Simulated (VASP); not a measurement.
**HfSc under changes of volume**

One of the cells (23.667 Å³/atom); the others are scaled copies at fixed shape and fractional positions:

```
Hf Sc
1.0
     3.26158    0.00000    0.00000
    -1.63079    2.82461    0.00000
     0.00000    0.00000    5.13793
Hf Sc
1 1
Direct
  0.66667 0.33333 0.50000
  0.33333 0.66667 0.00000
```

The cell comes from a database or a generator and needn't be the stable form of this composition.

* Program: VASP 6.6.1
* Functional: PBE
* Potentials or basis: VASP PAW PBE potentials, release 64 (Hf_pv, Sc_sv)
* Cutoff: 520 eV
* k mesh: 9 × 9 × 5
* Occupations: fermi-dirac, width 0.05 eV
* Spin: no spin polarisation

| volume (Å³/atom) | energy over the lowest point (meV/atom) | pressure (GPa) |
| --- | --- | --- |
| 21.811 | ? | ? |
| 22.275 | 6.91 | 3.3 |
| 22.739 | 0.00 | 1.5 |
| 23.667 | 0.99 | -1.7 |
| 24.131 | 8.03 | -3.1 |
| 24.595 | 18.92 | -4.4 |

Question: What does the run at 21.811 Å³/atom give?

Answer: Energy over the lowest point 19.39 meV/atom; pressure 5.3 GPa.

Worked out: A Birch-Murnaghan fit of order 3 (a polynomial in V^(-2/3)) to the other rows has its minimum at 23.15 Å³/atom with B0 = V·E''(V) = 81 GPa and B' = 3.6 at fixed shape and positions, which overstates the stiffness. It gives 19.41 meV/atom at 21.811 Å³/atom, against the run's 19.39, and -dE/dV = 5.3 GPa, against 5.3.

Energies are extrapolated to zero smearing.

Run times: 6 timed runs behind this (PBE equation of state; inputs of 2 atoms) took 21 to 40 s of wall time each (median 27 s), on one MPI rank of Intel Xeon Platinum 8559C (Emerald Rapids). Launch command: `mpirun -np 1 vasp_std > vasp.out`. The hosts were shared with other jobs.
